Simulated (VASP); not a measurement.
A run of VASP 6.6.1:

File INCAR:

```
ALGO = Normal
EDIFF = 1E-7
EDIFFG = -0.005
ENCUT = 600
GGA = AM
IBRION = 2
ISIF = 3
ISMEAR = 1
LASPH = True
LCHARG = False
LREAL = False
LWAVE = False
NELM = 80
NSW = 90
PREC = Accurate
SIGMA = 0.1
```

The input KPOINTS:

```
k-points
0
Gamma
  12 12 7
```

Contents of POSCAR:

```
SbPd                                    
1.0
    4.0805323296     -0.0000000000      0.0000000000
   -2.0402661648      3.5338446584     -0.0000000000
    0.0000000000     -0.0000000000      5.5716034611
  Sb              Pd            
     2     2
Direct
     0.3333333332999970    0.6666666667000030    0.2500000000000000
     0.6666666667000030    0.3333333332999970    0.7500000000000000
     0.0000000000000000    0.0000000000000000    1.0000000000000000
     0.0000000000000000    0.0000000000000000    0.5000000000000000
```

Potentials or basis: VASP PAW PBE potentials, release 64 (Sb, Pd).

Command:

```bash
$ cat potpaw_PBE.64/Sb/POTCAR potpaw_PBE.64/Pd/POTCAR > POTCAR
$ mpirun -np 1 vasp_std > vasp.out
```

Hardware: 1 thread of Intel(R) Xeon(R) Platinum 8488C (Sapphire Rapids), with other jobs on the host.

Q: Estimate the wall time of this run.

A: It took 95 s on 1 thread of Intel(R) Xeon(R) Platinum 8488C (Sapphire Rapids), with other jobs on the host, peak memory 0.32 GiB. Counts: scf iterations 15, k points 76, ion steps 1.
